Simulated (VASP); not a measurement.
System: Nd2SO2, space group P-3m1.

```
Nd S O
1.0
     3.93333    0.00000    0.00000
    -1.96667    3.40637    0.00000
     0.00000    0.00000    6.75114
Nd S O
2 1 2
Direct
  0.66667 0.33333 0.72009
  0.33333 0.66667 0.27991
  0.00000 0.00000 0.00000
  0.66667 0.33333 0.37033
  0.33333 0.66667 0.62967
```

Level of theory: PBEsol, 4f electrons in the core; plane waves and PAW (Nd_3, S, O), in VASP 6.6.1. Settings: PAW datasets (Nd_3, S, O), PAW release PBE 64, 8×8×4 k-mesh, ENCUT 480 eV, ISMEAR 0, SIGMA 0.05 eV.

Question: Give the Born effective charge at this level of theory.

Neutrality makes the Born charges add up to zero. Symmetry leaves 3 kinds of site among the 5 atoms, and equivalent atoms share their principal values. Mean Born effective charge: Nd1 3.91, S3 -2.29, O4 -2.77 e.

Born effective charge (e), principal values of the symmetric part by kind of site:

```tsv
atom	atoms with these values	low	middle	high	mean
Nd1	2	3.89	3.89	3.96	3.91
S3	1	-2.38	-2.25	-2.25	-2.29
O4	2	-2.77	-2.77	-2.77	-2.77
```

In full for Nd1:

```
3.89 0.00 0.00
0.00 3.89 0.00
0.00 0.00 3.96
```

Wall times in the study that this comes from, which may hold more runs than are used here (VASP, PBEsol, Nd2SO2), all on 4 MPI ranks of Intel Xeon Platinum 8259CL at 2.50GHz (Skylake/Cascade Lake), shared host:

| run | atoms | k-mesh | cutoff | wall time |
| --- | --- | --- | --- | --- |
| cell relaxation | 5 | 6×6×3 | 520 eV | 80 s |
| cell relaxation | 5 | 8×8×4 | 480 eV | 92 s |
| dielectric response | 5 | 8×8×4 | 480 eV | 7.1 min |
| finite displacements | 20 | 4×4×4 | 480 eV | 2.5 h |

[Lines on the potential files, build, host, timing and source positions are cut from VASP's logs without a mark.]

[Logs are printed without paths, hosts, clocks, repeated set-up lines and the standing remarks that a program may print on its own settings, such as how far it seeks lower states.]

[Hosts, paths, dates, database ids (printed as entryN), source tags and the programs' standing remarks are cut or masked in the printed files.]

[Runs that stopped without an error message from VASP are left out.]
